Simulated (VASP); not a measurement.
## SnO2 (Cassiterite): direct quasiparticle gap against ratio of the in-plane lattice constants, fitted and tested on a withheld row

System: SnO2 (Cassiterite), 2 Sn and 4 O in the cell, space group P4_2/mnm. From the study “G0W0 gap of SnO2 (Cassiterite) against strain”.

Method: GW series: G0W0 on r2SCAN; plane waves and PAW (VASP 6.6.1). A straight line through gap against the logarithm of the in-plane lattice constant has a slope of -26.59 eV for G0W0 and -21.44 eV for r2SCAN, which is 19 % shallower; it misses the G0W0 points by up to 7 meV. A parabola through the other points puts the gap at ratio 1.01 at 2.824 eV, against 2.824 eV computed; left out in turn, the inner points are missed by up to 1 meV. In Sn_d_GW the d shell is in the valence without all the semicore s and p states of the same shell; those stay frozen in the core, and how far that moves the GW gap wasn't tested here.

Results; the value marked ? is withheld:

```tsv
ratio of the in-plane lattice constants	direct quasiparticle gap (eV)
0.98	3.635
0.99	?
1	3.086
1.01	2.824
1.02	2.572
```

**Question.** Choose a law, fit it, and give the withheld direct quasiparticle gap (ratio of the in-plane lattice constants = 0.99).

**Law.** While the same band edges bound the gap, it moves smoothly with strain; a parabola in u = ln(a/a0) holds the slope and its change. The axis out of the plane and the fractional positions are held. In symbols, E_g = c0 + c1 u + c2 u², with direct quasiparticle gap in eV.

**Fit.** Least squares on 4 rows gives c0 = 3.08568, c1 = -26.5644 and c2 = 31.1197.

```tsv
ratio of the in-plane lattice constants	u	computed	fit	computed − fit
0.98	-0.020203	3.635	3.6351	-0.0001
1	0	3.086	3.0857	0.0003
1.01	0.0099503	2.824	2.8244	-0.0004
1.02	0.019803	2.572	2.5718	0.0002
```

The slope at u = 0 is -0.266 eV for each per cent of in-plane strain.

**Prediction.** At ratio of the in-plane lattice constants = 0.99, u = -0.01005, so the law predicts 3.3558 eV. The computed value is 3.356 eV, within one unit of its last digit of the prediction. The row lies between fitted rows, so this is an interpolation.

Measured cost of this study's runs, whether or not they are used above (VASP, r2SCAN, SnO2, 6 atoms, k-mesh 4×4×4, cutoff 440 eV), all on 8 MPI ranks of Intel Xeon 6975P-C (Granite Rapids), shared host:

| run | bands | screening cutoff | runs | wall time |
| --- | --- | --- | --- | --- |
| SCF and bands | – | – | 1 | 49 s |
| empty bands | – | – | 5 | 22 to 32 s each |
| G0W0 | 216 | 120 eV | 5 | 3.9 to 5.2 min each |
| SCF | – | – | 4 | 23 to 27 s each |

Each time is that of one step. Some steps read the files of earlier runs, which need not all be listed here.

[Lines on the potential files, build, host, timing and source positions are cut from VASP's logs without a mark.]

[Logs are printed without paths, hosts, clocks, repeated set-up lines and the standing remarks that a program may print on its own settings, such as how far it seeks lower states.]

[Hosts, paths, dates, database ids (printed as entryN), source tags and the programs' standing remarks are cut or masked in the printed files.]

[Pressures printed for these runs are not shown converged in the cutoff: they can be off by several GPa and have the wrong sign.]

[In band tables of VASP the shares of atoms and orbitals are scaled to a sum of 1 inside the atoms' spheres.]
